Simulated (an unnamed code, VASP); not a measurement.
## Sr2NiWO6 in two plane-wave programs

Wanted: the spread between two codes on one cell, functional and k mesh. The cell is taken from a series of VASP runs on this material, whose earlier steps may have relaxed, scaled or displaced it; both programs get it as it stands. Other levels of theory on this material are compared in a session of their own.

Calculated with the unnamed code; plane waves, with VASP 6.6.1 beside it; band structure at r2SCAN, DFT+U.

### 1. The structure

The structure is tetragonal, space group I4/m (No. 87). The conventional cell has a = 5.557 Å, b = 5.557 Å, c = 7.913 Å, α = 90.00°, β = 90.00°, γ = 90.00°. W has 6 O at 1.92 to 1.94 Å nearest. Sr has 12 O at 2.62 to 2.97 Å nearest. Ni has 6 O at 2.02 to 2.04 Å nearest. Nearest to O lie 1 W at 1.94 Å and 1 Ni at 2.02 Å and 4 Sr at 2.78 Å. O has 1 W at 1.92 Å and 1 Ni at 2.04 Å and 4 Sr at 2.62 to 2.97 Å nearest. Farther neighbours and most contacts between anions are not listed.

### 2. The unnamed code: band structure, r2SCAN, DFT+U

The unnamed code runs on its default PAW (the set named soft_2) files.

With cell and atoms fixed, the geometry can't cause a difference; cores, projectors, grids and the points listed under the comparison can.

Contents of input.yaml:

```yaml
crystal:
  lattice:
    - [-2.77855, 2.77855, 3.95655]
    - [2.77855, -2.77855, 3.95655]
    - [2.77855, 2.77855, -3.95655]
  atoms:
    - { symbol: W, position: [0.5, 0.5, 0.0] }
    - { symbol: Sr, position: [0.25, 0.75, 0.5] }
    - { symbol: Sr, position: [0.75, 0.25, 0.5] }
    - { symbol: Ni, position: [0.0, 0.0, 0.0], spin: 1.0 }
    - { symbol: O, position: [0.745, 0.745, 0.0] }
    - { symbol: O, position: [0.255, 0.255, 0.0] }
    - { symbol: O, position: [0.711, 0.227, 0.938] }
    - { symbol: O, position: [0.773, 0.711, 0.484] }
    - { symbol: O, position: [0.289, 0.773, 0.062] }
    - { symbol: O, position: [0.227, 0.289, 0.516] }
hamiltonian:
  xc: r2scan
  pseudopotentials: { kind: paw }
  hubbard:
    sites: [{ species: W, l: d, u_eff: 3.1 }, { species: Ni, l: d, u_eff: 3.1 }]
magnetization:
  spin_polarized: true
kpoints:
  mp_grid: { grid: [6, 6, 6] }
  band_path:
    path:
      - [0.0, 0.0, 0.0]
      - [0.0, 0.0, 0.21429]
      - [0.0, 0.0, 0.42857]
      - [-0.03523, 0.03523, 0.5]
      - [-0.14091, 0.14091, 0.5]
      - [-0.24659, 0.24659, 0.5]
      - [-0.28279, 0.28279, 0.4638]
      - [-0.33709, 0.33709, 0.4095]
      - [-0.37329, 0.37329, 0.37329]
      - [-0.21331, 0.21331, 0.21331]
      - [-0.05333, 0.05333, 0.05333]
      - [0.07143, 0.07143, -0.07143]
      - [0.28571, 0.28571, -0.28571]
      - [0.5, 0.5, -0.5]
      - [0.4638, 0.5362, -0.4638]
      - [0.4095, 0.5905, -0.4095]
      - [0.37329, 0.62671, -0.37329]
      - [0.21331, 0.5724, -0.21331]
      - [0.05333, 0.5181, -0.05333]
      - [0.03571, 0.46429, 0.03571]
      - [0.14286, 0.35714, 0.14286]
      - [0.25, 0.25, 0.25]
      - [0.32143, 0.32143, 0.10812]
      - [0.42857, 0.42857, -0.10471]
      - [0.5, 0.5, -0.24659]
      - [0.5, 0.5, -0.35519]
      - [0.5, 0.5, -0.4638]
      - [0.03571, 0.03571, 0.46429]
      - [0.14286, 0.14286, 0.35714]
      - [0.25, 0.25, 0.25]
    npoints: 1
scf:
  occupations: { method: gaussian, width: 0.03 }
  n_extra_bands: 13
output:
  forces: true
  stress: true
  eigenvalues: true
```

On the command line:

```bash
$ dft run input.yaml --threads 4 --pin off --max-ram 9216MiB --backend cpu --events-out ev --progress --plain --runs-dir out
```

Numbers of over 12 decimals in the logs are rounded to 6 here.

The log of the run:

```text
W: projections on atomic orbitals take those of the free atom [Kr 4d10 4f14] 5s2 5p6 5d4 6s2, of charge +0.00 (hamiltonian.pseudopotentials.projection_atoms); the dataset's partial waves leave at most 6.5e-5 of an orbital's norm unspanned inside its sphere
Sr: projections on atomic orbitals take those of the free atom [Ar 3d10] 4s2 4p6 5s2, of charge +0.00 (hamiltonian.pseudopotentials.projection_atoms); the dataset's partial waves leave at most 2.8e-6 of an orbital's norm unspanned inside its sphere
Ni: projections on atomic orbitals take those of the free atom [Ne] 3s2 3p6 3d8 4s2, of charge +0.00 (hamiltonian.pseudopotentials.projection_atoms); the dataset's partial waves leave at most 1.6e-6 of an orbital's norm unspanned inside its sphere
O: projections on atomic orbitals take those of the free atom [He] 2s2 2p4, of charge +0.00 (hamiltonian.pseudopotentials.projection_atoms); the dataset's partial waves leave at most 1.9e-8 of an orbital's norm unspanned inside its sphere
scf.n_extra_bands = 13 over 44 filled bands (N_el = 88.0): the run solves 57 bands
Engine: dft, aarch64-unknown-linux-gnu
Pseudopotentials: kind: paw
Pseudopotential: W, paw, valence charge 14, recommended cutoff 500 eV (meta_gga), W.paw
Pseudopotential: Sr, paw, valence charge 10, recommended cutoff 500 eV (meta_gga), Sr.paw
Pseudopotential: Ni, paw, valence charge 18, recommended cutoff 500 eV (meta_gga), Ni.paw
Pseudopotential: O, paw, valence charge 6, recommended cutoff 500 eV (meta_gga), O.paw
Functional definition: r2SCAN
  parameter k0 = 0.174
  parameter k1 = 0.065
  parameter a1 = 4.9479
  exchange = r2scan_x(k0 = k0, k1 = k1, a1 = a1)
  correlation = r2scan_c
Crystal: 10 atoms, lattice volume = 122.184 Å³
Basis set: ecut = 500 eV, 3119 PW (Γ), exchange–correlation on 180×180×180 points (64 copies of the dense FFT grid, shifted against one another)
Bands: 57, of which v1, the nominal top of the filled ones, is band 44 counted from 1 (43 counted from 0)
Symmetry: 8 space group operations
Space group: I4/m (ITA 87), of the structure as read, at distance tolerance 5.0e-5 Å
Magnetic group: BNS 87.75 (UNI 735), of the structure as read, at distance tolerance 5.0e-5 Å
k-points: 36 of 216
Non-local potential: W, projectors of the file, l = 0: 3, l = 1: 2, l = 2: 2, l = 3: 1
Non-local potential: Sr, projectors of the file, l = 0: 3, l = 1: 2, l = 2: 2
Non-local potential: Ni, projectors of the file, l = 0: 3, l = 1: 2, l = 2: 3, l = 3: 1
Non-local potential: O, projectors of the file, l = 0: 2, l = 1: 2, l = 2: 1
PAW form: soft (Blöchl's): semilocal exchange-correlation on the pseudo side does not see the compensation charge
PAW frozen core: W, regenerated for the run's functional (the file was generated under x = pbe(κ = 0.804, μ = 0.219515), c = pbe(β = 0.066725))
PAW frozen core: Sr, regenerated for the run's functional (the file was generated under x = pbe(κ = 0.804, μ = 0.219515), c = pbe(β = 0.066725))
PAW frozen core: Ni, regenerated for the run's functional (the file was generated under x = pbe(κ = 0.804, μ = 0.219515), c = pbe(β = 0.066725))
PAW frozen core: O, regenerated for the run's functional (the file was generated under x = pbe(κ = 0.804, μ = 0.219515), c = pbe(β = 0.066725))
PAW one-centre angular grid: W, 590 points (default); XC on 160 Gauss nodes
PAW one-centre angular grid: Sr, 302 points (default); XC on 160 Gauss nodes
PAW one-centre angular grid: Ni, 590 points (default); XC on 160 Gauss nodes
PAW one-centre angular grid: O, 302 points (default); XC on 160 Gauss nodes
Initial density: superposition of atomic densities (chi_scale 0.1, normalization cell, long waves kept (reshape's long-wave potential 0.01 eV rms))
Starting moments: Σ|m| = 1 μB on 1 of 10 sites
Initial wavefunctions: pseudopotential atomic-orbital guess
Functional: x = r2scan, c = r2scan; τ floored in thin density (d = 2e-4 eV/Å³)
SCF iter   1: F=—  HF=-26782.829232 eV  |F-HF|=—  |Δ(HF+E_count)|=         —  Δρ=1.58e-1 (↑9.06e-2 ↓1.58e-1)  dr2=8.45e1  dr2_τ=2.64e-1  dr2_m=1.52e0  M=0.237 μB ∫|m|=0.253 μB  β_m=0.30  ethr=3.10e-3  ⟨swp⟩=8.4  Hψ=19160  notcnv=0
preconditioner: auto → Kerker (q_TF=auto, 2.583 Å⁻¹)  [metal: Δε(μ)=0.005 eV  Ē_g=15.309 eV  σ=0.030 eV  W_gap=0.09  n_scr=26 (ndim 8)  ℏωp=27.7 eV  f_vac=0.000  D(μ)=9.62/eV (n_scr^D=112)]
spin=Collinear: Kerker preconditioning applied to the charge; magnetization (m = ρ↑ − ρ↓) channel mixes plain (no charge-response kernel on spin).
SCF iter   2: F=—  HF=-26771.849708 eV  |F-HF|=—  |Δ(HF+E_count)|=    1.10e1  Δρ=5.40e-2 (↑4.89e-2 ↓5.40e-2)  dr2=1.68e1  dr2_τ=1.10e-1  dr2_m=1.12e0  M=1.756 μB ∫|m|=1.763 μB  β_m=1.00  ethr=3.10e-3  ⟨swp⟩=4.0  Hψ=9651  notcnv=0  defer=465  κ⁻¹=1.0e0(r=1)
SCF iter   3: F=—  HF=-26769.700161 eV  |F-HF|=—  |Δ(HF+E_count)|=    2.15e0  Δρ=3.36e-2 (↑2.98e-2 ↓3.36e-2)  dr2=7.55e0  dr2_τ=3.90e-2  dr2_m=2.49e-1  M=2.000 μB ∫|m|=2.072 μB  β_m=1.00  ethr=3.10e-3  ⟨swp⟩=3.2  Hψ=8830  notcnv=0  defer=459  κ⁻¹=3.5e-2(r=2)
[...]
SCF iter  12: F=—  HF=-26770.935614 eV  |F-HF|=—  |Δ(HF+E_count)|=   1.53e-4  Δρ=2.63e-4 (↑2.63e-4 ↓2.44e-4)  dr2=4.64e-4  dr2_τ=3.02e-6  dr2_m=1.71e-6  M=2.000 μB ∫|m|=2.075 μB  β_m=1.20  ethr=2.96e-6  ⟨swp⟩=2.0  Hψ=6190  notcnv=0  defer=486  κ⁻¹=5.9e-4(r=6)
SCF iter  13: F=—  HF=-26770.935503 eV  |F-HF|=—  |Δ(HF+E_count)|=   1.11e-4  Δρ=1.83e-4 (↑1.69e-4 ↓1.83e-4)  dr2=1.27e-4  dr2_τ=8.00e-7  dr2_m=2.19e-7  M=2.000 μB ∫|m|=2.074 μB  β_m=1.20  ethr=5.28e-7  ⟨swp⟩=2.9  Hψ=6782  notcnv=0  defer=486  κ⁻¹=1.6e-4(r=7)
SCF iter  14: F=—  HF=-26770.935571 eV  |F-HF|=—  |Δ(HF+E_count)|=   6.81e-5  Δρ=9.08e-5 (↑9.08e-5 ↓8.57e-5)  dr2=1.87e-5  dr2_τ=2.46e-7  dr2_m=1.46e-7  M=2.000 μB ∫|m|=2.074 μB  β_m=1.20  ethr=1.44e-7  ⟨swp⟩=2.0  Hψ=6882  notcnv=0  defer=486  κ⁻¹=3.6e-5(r=8)
SCF iter  15: F=—  HF=-26770.935593 eV  |F-HF|=—  |Δ(HF+E_count)|=   2.18e-5  Δρ=5.74e-5 (↑5.54e-5 ↓5.74e-5)  dr2=8.99e-6  dr2_τ=8.92e-8  dr2_m=2.81e-8  M=2.000 μB ∫|m|=2.075 μB  β_m=1.20  ethr=2.12e-8  ⟨swp⟩=2.0  Hψ=6811  notcnv=0  defer=486  κ⁻¹=1.3e-5(r=8)
SCF iter  16: F=—  HF=-26770.935595 eV  |F-HF|=—  |Δ(HF+E_count)|=   2.37e-6  Δρ=2.49e-5 (↑2.02e-5 ↓2.49e-5)  dr2=1.52e-6  dr2_τ=1.62e-8  dr2_m=1.83e-8  M=2.000 μB ∫|m|=2.075 μB  β_m=1.20  ethr=1.02e-8  ⟨swp⟩=2.0  Hψ=6004  notcnv=0  defer=486  κ⁻¹=2.1e-5(r=8)
SCF iter  17: F=—  HF=-26770.935596 eV  |F-HF|=—  |Δ(HF+E_count)|=   7.29e-7  Δρ=1.50e-5 (↑1.21e-5 ↓1.50e-5)  dr2=3.81e-7  dr2_τ=5.04e-9  dr2_m=4.88e-9  M=2.000 μB ∫|m|=2.075 μB  β_m=1.20  ethr=1.72e-9  ⟨swp⟩=2.0  Hψ=5118  notcnv=0  defer=486  κ⁻¹=8.5e-6(r=8)
SCF iter  18: F=—  HF=-26770.935597 eV  |F-HF|=—  |Δ(HF+E_count)|=   1.50e-6  Δρ=1.08e-5 (↑7.70e-6 ↓1.08e-5)  dr2=9.13e-8  dr2_τ=1.50e-9  dr2_m=6.19e-9  M=2.000 μB ∫|m|=2.075 μB  β_m=1.20  ethr=1.14e-10  ⟨swp⟩=13.6  Hψ=25800  notcnv=0  κ⁻¹=6.9e-6(r=8)
SCF iter  19: F=—  HF=-26770.935598 eV  |F-HF|=—  |Δ(HF+E_count)|=   6.40e-7  Δρ=8.98e-6 (↑6.71e-6 ↓8.98e-6)  dr2=5.92e-8  dr2_τ=8.27e-10  dr2_m=2.32e-9  M=2.000 μB ∫|m|=2.075 μB  β_m=1.20  ethr=1.04e-10  ⟨swp⟩=4.9  Hψ=13388  notcnv=0  κ⁻¹=5.6e-6(r=8)
SCF iter  20: F=—  HF=-26770.935599 eV  |F-HF|=—  |Δ(HF+E_count)|=   6.56e-7  Δρ=6.58e-6 (↑4.49e-6 ↓6.58e-6)  dr2=2.40e-8  dr2_τ=5.93e-10  dr2_m=1.78e-9  M=2.000 μB ∫|m|=2.075 μB  β_m=1.20  ethr=6.72e-11  ⟨swp⟩=4.8  Hψ=12909  notcnv=0  κ⁻¹=3.2e-5(r=8)
SCF iter  21: F=-26770.935599 eV  HF=-26770.935599 eV  |F-HF|=1.01e-7  |Δ(HF+E_count)|=   5.95e-7  Δρ=4.36e-6 (↑3.34e-6 ↓4.36e-6)  dr2=1.96e-8  dr2_τ=2.47e-10  dr2_m=4.78e-10  M=2.000 μB ∫|m|=2.075 μB  ethr=2.73e-11  ⟨swp⟩=5.1  Hψ=14054  notcnv=0
SCF 1 converged in 21 iterations: F = -26770.935599 eV  dr2 = 1.96e-8
  greatest PAW one-centre occupation: 1.003 electrons in one spin orbital (limit 2), on the Ni atom at site 3 (counted from 0), in its partial waves of l = 1
this state was not tested for a lower state beside it, because the mixer in use, unlike msr1, does not test its closes by its own steps (another_mixer; see scf.mixing.algorithm and scf.lower_state_search)
NSCF: frozen V_eff on 30 k-points
SCF converged after 21 iterations
Magnetization: 2.0000 μB (45.0000 up, 43.0000 down)
Absolute magnetization: 2.0726 μB (∫|ρ↑−ρ↓|, with the PAW one-centre terms)
Spin contamination: 0.0033 ħ² per cell (⟨S²⟩ above its minimum at these occupations)
Per-site moments (μB) at R_I (Å): [(0.021187, 0.790928), (-0.00103001, 1.081956), (-0.00103001, 1.081956), (1.721734, 0.83235920625), (0.033255, 0.79971766875), (0.033255, 0.79971766875), (0.033896, 0.790928), (0.033896, 0.790928), (0.033896, 0.790928), (0.033896, 0.790928)]
Free energy (F): -26770.935599 eV
Harris-Foulkes:  -26770.935599 eV  (|F-HF|=1.01e-7)
Internal energy: -26770.935599 eV  (E = F + TS)
E sigma→0 (E₀):  -26770.935599 eV
Fermi energy:    11.918036 eV
--- Per-component energies (eV) ---
  E_band       = -760.019139
  E_kinetic    = 2276.615673
  E_local      = -8758.028862  (includes V_loc(G=0)·N_el)
  E_nonlocal   = 1330.083738
  E_hartree    = 3341.963826
  E_xc         = -1097.403455
  E_vxc        = -1367.159795  (∫ρ·V_xc dr)
  E_hubbard    = 4.041217  (on-site DFT+U / exact-exchange correction)
  E_vhub       = -10.390772  (the Hubbard potential's part of the band-sum identity)
  E_paw        = -16628.203701  (= ΣΔE_a)
  E_vpaw       = -995.703470  (= ΣTr[D̂ρ^β])
  E_aug_tail   = 0.006092  (compensation charges beyond the density's cutoff)
  E_vtau       = 80.625043  (kinetic-family band-sum trace: ∫τ·v_τ [+ j·A + Jᵃ·Aᵃ] dr)
  E_ewald      = -7238.638391
  E_core_change = -1.371736  (= ΣΔE_core)
  E_smearing   = -0.000000  (= −TS)
  E_closure    = -0.000000  (closes the sum)
  Σ components = -26770.935599   (vs F -26770.935599, Δ=0.00e0)
--- Forces (eV/Å), atoms counted from 1 ---
  atom   1  W      0.00000000     0.00000000     0.00000000
  atom   2  Sr    -0.00000000     0.00000000     0.00000000
  atom   3  Sr    -0.00000000     0.00000000     0.00000000
  atom   4  Ni     0.00000000     0.00000000    -0.00000000
  atom   5  O      0.00000000     0.00000000    -0.87486496
  atom   6  O      0.00000000    -0.00000000     0.87486496
  atom   7  O      0.24812368    -0.29314336    -0.00000000
  atom   8  O     -0.29314336    -0.24812368     0.00000000
  atom   9  O     -0.24812368     0.29314336     0.00000000
  atom  10  O      0.29314336     0.24812368     0.00000000
  max |Σ_I F_I| component: 1.73e-18 eV/Å
--- Stress (GPa, compression-positive) ---
        0.244986      -0.000651       0.000000
        0.000651       0.244986      -0.000000
        0.000000       0.000000      -0.378483
  P = ⅓ Tr σ = 0.0372 GPa (0.372 kbar)
--- Band table (eV; the first three rows and the last of 72) ---
  k-point 0 ↑: bands = [... 40 lower, 9.2996, 9.2996, 9.6180, 9.7984, 9.7984, 13.6375, 13.6375, 13.7686, ... 9 higher]
  k-point 1 ↑: bands = [... 40 lower, 9.1985, 9.5200, 9.5897, 9.6674, 9.7901, 13.5967, 13.7851, 13.8940, ... 9 higher]
  k-point 2 ↑: bands = [... 40 lower, 8.8986, 9.3302, 9.4183, 9.7554, 9.7680, 13.5242, 14.1427, 14.1797, ... 9 higher]
  k-point 35 ↓: bands = [... 40 lower, 9.6982, 9.8304, 9.8304, 13.4554, 14.3736, 14.3736, 14.6179, 14.8421, ... 9 higher]
Occupation matrices written to <dir>
```

Elapsed: 51 s, on 4 threads of Arm Neoverse V1, shared host; peak memory 1.4 GiB; 3.1 min of CPU time.

(Continued in part 2 of 2.)

[Lines on the potential files, build, host, timing and source positions are cut from VASP's logs without a mark.]

[Logs are printed without paths, hosts, clocks, repeated set-up lines and the standing remarks that a program may print on its own settings, such as how far it seeks lower states.]

[Hosts, paths, dates, database ids (printed as entryN), source tags and the programs' standing remarks are cut or masked in the printed files.]
